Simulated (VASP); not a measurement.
# Fe2B (I-42m) in VASP: a series of runs

Fe2B is run at these levels: PBEsol; tasks: single point.

Program: VASP 6.6.1. These are calculated values, not measurements. Logs are shortened: lines on timing, memory, paths and dates and some standing lists are left out, and cuts for length are marked.

### Step 1. The cell of the first run

The structure is tetragonal, space group I-42m (No. 121). The conventional cell has a = 5.078 Å, b = 5.078 Å, c = 4.223 Å, α = 90.00°, β = 90.00°, γ = 90.00°. Within 2.0 Å of Fe (site symmetry m) lie 2 B at 1.47 to 1.74 Å. Within 2.0 Å of B (site symmetry -42m) lie 4 Fe at 1.47 Å. Within 2.3 Å of B (site symmetry -42m) lie 4 Fe at 1.74 Å and 2 B at 2.11 Å.

### Step 2. Single point, PBEsol

INCAR reads:

```
SYSTEM = Fe2B
ALGO     = Fast           ! electronic algorithm
EDIFF    = 1E-7           ! SCF threshold, eV
ENCUT    = 520            ! plane-wave cutoff, eV
GGA      = PS             ! functional
ISIF     = 2              ! what is computed and relaxed
ISMEAR   = 0              ! smearing method
LASPH    = .TRUE.         ! aspherical terms in the spheres
LCHARG   = .FALSE.        ! write CHGCAR
LREAL    = .FALSE.        ! projectors in reciprocal space
LWAVE    = .FALSE.        ! write WAVECAR
NBANDS   = 28             ! bands
NELM     = 100            ! most SCF steps
PREC     = Accurate       ! precision mode
SIGMA    = 0.1            ! smearing width, eV
```

KPOINTS reads:

```
k-points
0
G
  12 12 12
  0 0 0
```

POSCAR reads:

```
Fe2B
1.0
   -2.5390000000      2.5390000000      2.1115000000
    2.5390000000     -2.5390000000      2.1115000000
    2.5390000000      2.5390000000     -2.1115000000
Fe B
4 2
Direct
    0.3667000000      0.3667000000      0.3334000000
    0.6333000000      0.9667000000      0.0000000000
    0.0333000000      0.0333000000      0.6666000000
    0.9667000000      0.6333000000      0.0000000000
    0.0000000000      0.0000000000      0.0000000000
    0.5000000000      0.5000000000      0.0000000000
```

Potentials or basis: VASP PAW PBE potentials, release 64 (Fe, B).

On the command line:

```
$ cat potpaw_PBE.64/Fe/POTCAR potpaw_PBE.64/B/POTCAR > POTCAR
$ mpirun -np 1 vasp_std > vasp.out
```

OUTCAR:

```text
SYSTEM = Fe2B
   EDIFF = 1E-7
   ENCUT = 520
   GGA = PS
   ISIF = 2
   ISMEAR = 0
   LASPH = .TRUE.
   LREAL = .FALSE.
   NELM = 100
   PREC = Accurate

 ion  position               nearest neighbor table
   1  0.367  0.367  0.333-   5 1.47   6 1.74   4 2.39   2 2.39   3 2.39   3 2.43   3 2.43   6 2.54
                             4 2.71   2 2.71   2 2.71   4 2.71   2 3.05   4 3.05
   2  0.633  0.967  0.000-   5 1.47   6 1.74   3 2.39   1 2.39   4 2.39   4 2.43   4 2.43   6 2.54
                             1 2.71   3 2.71   1 2.71   3 2.71   1 3.05   3 3.05
   3  0.033  0.033  0.667-   5 1.47   6 1.74   2 2.39   4 2.39   1 2.39   1 2.43   1 2.43   6 2.54
                             2 2.71   4 2.71   2 2.71   4 2.71   2 3.05   4 3.05
   4  0.967  0.633  0.000-   5 1.47   6 1.74   3 2.39   1 2.39   2 2.39   2 2.43   2 2.43   6 2.54
                             1 2.71   3 2.71   1 2.71   3 2.71   1 3.05   3 3.05
   5  0.000  0.000  0.000-   3 1.47   1 1.47   2 1.47   4 1.47   6 2.11   6 2.11
   6  0.500  0.500  0.000-   1 1.74   3 1.74   2 1.74   4 1.74   5 2.11   5 2.11   4 2.54   2 2.54
                             3 2.54   1 2.54

  LATTYP: Found a body centered tetragonal cell.
 ALAT       =     5.0780000000
 C/A-ratio  =     0.8316266247

  Lattice vectors:

 A1 = (  -2.5390000000,   2.5390000000,   2.1115000000)
 A2 = (   2.5390000000,  -2.5390000000,   2.1115000000)
 A3 = (   2.5390000000,   2.5390000000,  -2.1115000000)

Analysis of symmetry for initial positions (statically):
=====================================================================
 Subroutine PRICEL returns:
 Original cell was already a primitive cell.

 Routine SETGRP: Setting up the symmetry group for a
 body centered tetragonal supercell.

 Subroutine GETGRP returns: Found  8 space group operations
 (whereof  8 operations were pure point group operations)
 out of a pool of 16 trial point group operations.

The static configuration has the point symmetry D_2d.

Analysis of symmetry for dynamics (positions and initial velocities):
=====================================================================
 Subroutine PRICEL returns:
 Original cell was already a primitive cell.

 Routine SETGRP: Setting up the symmetry group for a
 body centered tetragonal supercell.

 Subroutine GETGRP returns: Found  8 space group operations
 (whereof  8 operations were pure point group operations)
 out of a pool of 16 trial point group operations.

The dynamic configuration has the point symmetry D_2d.

 Subroutine INISYM returns: Found  8 space group operations
 (whereof  8 operations are pure point group operations),
[... 110 lines left out ...]
   ISIF   =      2    stress and relaxation
   ISYM   =      2    0-nonsym 1-usesym 2-fastsym
   POTIM  = 0.5000    time-step for ionic-motion
   TEBEG  =    0.0;   TEEND  =   0.0 temperature during run
   PSTRESS=    0.0 pullay stress
   NELECT =      38.0000    total number of electrons
   NUPDOWN=      -1.0000    fix difference up-down
   EMIN   =  10.00;   EMAX   =-10.00  energy-range for DOS
   EFERMI =   0.00;   METHOD = LEGACY
   ISMEAR =     0;   SIGMA  =   0.10  broadening in eV -4-tet -1-fermi 0-gaus
   EFERMI_NEDOS =   21; number of points for ismear=-14 and -15
   IALGO  =     68    algorithm
   IMIX   =      4    mixing-type and parameters
     AMIX     =   0.40;   BMIX     =  1.00
     AMIX_MAG =   1.60;   BMIX_MAG =  1.00
  volume/ion in A,a.u.               =       9.07        61.24
  Fermi-wavevector in a.u.,A,eV,Ry     =   1.452147  2.744160 28.691020  2.108730
  Thomas-Fermi vector in A             =   2.569562
   LORBIT       =      0    0 simple, 1 ext, 2 COOP (PROOUT), +10 PAW based schemes
   GGA     = PS    functional components
   LHFCALC =     F    Hartree Fock is set to
   AEXX    =    0.0000 exact exchange contribution
   IVDW    =     0    specifies the selected vdW correction
   LEPSILON=     F    determine dielectric tensor
   LRPA    =     F    only Hartree local field effects (RPA)
 non-spin polarized calculation
 RMM-DIIS sequential band-by-band and
 Gauss-broadening in eV      SIGMA  =   0.10
  energy-cutoff  :      520.00
  volume of cell :       54.45
 maximum number of plane-waves:      1492
   NGX = 15   NGY = 15   NGZ = 15

 number of electron      38.0000002 magnetization

 Free energy of the ion-electron system (eV)
  ---------------------------------------------------
  ext. energy  EPLUGINS =         0.00000000
  ---------------------------------------------------
  free energy    TOTEN  =       -34.13011338 eV

  energy without entropy =      -34.08492055  energy(sigma->0) =      -34.10751697

 E-fermi :   6.4240     XC(G=0): -13.0751

 val. band max:        6.4225026930   @ k =   0.2500   0.0833  -0.0000
 cond. band min:       6.4270691231   @ k =  -0.3333  -0.4167   0.2500
 fundamental gap:      0.0045664301
 Fermi energy:         6.4239803036

 k-point     1 :       0.0000    0.0000    0.0000
  band No.  band energies     occupation
      1      -5.1049      2.00000
      2      -0.6622      2.00000
      3      -0.3147      2.00000
      4       0.5254      2.00000
      5       0.5254      2.00000
      6       2.2017      2.00000
[... 733 lines left out ...]
     27      13.1700      0.00000
     28      14.5909      0.00000

 [... further k-points ...]

------------------------ aborting loop because EDIFF is reached ----------------------------------------

  FORCE on cell =-STRESS in cart. coord.  units (eV):
  Direction    XX          YY          ZZ          XY          YZ          ZX
  --------------------------------------------------------------------------------------
  -------------------------------------------------------------------------------------
  Total       29.6595634     29.6595634     52.9926552      0.0000000     -0.0000000      0.0000000
  in kB      872.7680854    872.7680854   1559.3721870      0.0000000     -0.0000000      0.0000000
  external PRESSURE =    1101.6361193 kB  Pullay stress =       0.0000000 kB

 VOLUME and BASIS-vectors are now :
 -----------------------------------------------------------------------------
  energy-cutoff  :      520.00
  volume of cell :       54.45
      direct lattice vectors                 reciprocal lattice vectors
    -2.539000000  2.539000000  2.111500000     0.000000000  0.196927924  0.236798484
     2.539000000 -2.539000000  2.111500000     0.196927924  0.000000000  0.236798484
     2.539000000  2.539000000 -2.111500000     0.196927924  0.196927924  0.000000000

 POSITION                                       TOTAL-FORCE (eV/Angst)
 -----------------------------------------------------------------------------------
      0.84650      0.84650      0.84460        10.712583     10.712583      6.936303
      0.84650     -0.84650      3.37840        10.712583    -10.712583     -6.936303
      1.69250      1.69250     -1.26690       -10.712583    -10.712583      6.936303
     -0.84650      0.84650      3.37840       -10.712583     10.712583     -6.936303
      0.00000      0.00000      0.00000        -0.000000      0.000000     -0.000000
      0.00000      0.00000      2.11150        -0.000000      0.000000     -0.000000
 -----------------------------------------------------------------------------------
    total drift:                               -0.000000     -0.000000     -0.000000

  FREE ENERGIE OF THE ION-ELECTRON SYSTEM (eV)
  ---------------------------------------------------
  free  energy   TOTEN  =       -34.1301133784 eV

  energy  without entropy=      -34.0849205527  energy(sigma->0) =      -34.10751697
```

Run time: 2.9 min. Hardware: 1 thread of Intel Xeon Platinum 8488C (Sapphire Rapids), shared host; peak memory 0.32 GiB.

What came out:

| Quantity | Value |
| --- | --- |
| Free energy | -34.1301 eV |
| Pressure | 110.2 GPa |
| Largest force | 16.662 eV/Å |
| Band gap on the k mesh | zero (bands 19 and 20 overlap by 0.35 eV) |

Forces in eV/Å, atoms in the order of the input:
```
Fe   10.713  10.713   6.936
Fe   10.713 -10.713  -6.936
Fe  -10.713 -10.713   6.936
Fe  -10.713  10.713  -6.936
B     0.000   0.000   0.000
B     0.000   0.000   0.000
```

Stress tensor (GPa, compression positive):
```
 87.28   0.00   0.00
  0.00  87.28   0.00
  0.00   0.00 155.94
```

Caveat: atoms lie so close that the PAW spheres overlap strongly, which falsifies energies and pressures; the stress differs along the axes, from 87 to 156 GPa; the PAW data sets were made with another functional, which shifts forces and pressure a little; the run has no spin polarisation. Spin polarisation is off, so any magnetic state and its effect on volume and gap are missing.

### Step 3. Single point, PBEsol, collinear spin, zero start

INCAR reads:

```
SYSTEM = Fe2B
ALGO     = Normal         ! electronic algorithm
EDIFF    = 1E-7           ! SCF threshold, eV
ENCUT    = 520            ! plane-wave cutoff, eV
GGA      = PS             ! functional
ISIF     = 2              ! what is computed and relaxed
ISMEAR   = 0              ! smearing method
ISPIN    = 2              ! spin polarisation
LASPH    = .TRUE.         ! aspherical terms in the spheres
LCHARG   = .TRUE.         ! write CHGCAR
LELF     = .TRUE.         ! ELF
LMAXMIX  = 4              ! l up to which the mixer works
LORBIT   = 11             ! projections on sites
LREAL    = .FALSE.        ! projectors in reciprocal space
LVHAR    = .TRUE.       
LWAVE    = .FALSE.        ! write WAVECAR
MAGMOM   = 0 0 0 0 0 0    ! initial moments
NBANDS   = 32             ! bands
NELM     = 150            ! most SCF steps
NUPDOWN  = 0.0            ! fixed moment
PREC     = Accurate       ! precision mode
SIGMA    = 0.1            ! smearing width, eV
```

KPOINTS is that of step 2.

POSCAR is that of step 2.

Potentials or basis: VASP PAW PBE potentials, release 64 (Fe, B).

On the command line:

```
$ cat potpaw_PBE.64/Fe/POTCAR potpaw_PBE.64/B/POTCAR > POTCAR
$ mpirun -np 1 vasp_std > vasp.out
```

Run time: 4.8 min. Hardware: 1 thread of Intel Xeon Platinum 8488C (Sapphire Rapids), shared host; peak memory 0.49 GiB.

The run converged. Its results:

```yaml
Free_energy: -34.1301 eV
Pressure: 110.2 GPa
Largest_force: 16.662 eV/Å
Net_moment: 0.00 μB per cell
```

Forces in eV/Å, atoms in the order of the input:
```
Fe   10.713  10.713   6.936
Fe   10.713 -10.713  -6.936
Fe  -10.713 -10.713   6.936
Fe  -10.713  10.713  -6.936
B     0.000   0.000   0.000
B     0.000   0.000   0.000
```

Stress tensor (GPa, compression positive):
```
 87.29   0.00   0.00
  0.00  87.29   0.00
  0.00   0.00 155.95
```

Caveat: atoms lie so close that the PAW spheres overlap strongly, which falsifies energies and pressures; the stress differs along the axes, from 87 to 156 GPa; the PAW data sets were made with another functional, which shifts forces and pressure a little; the total moment is fixed, so each spin has its own Fermi level.
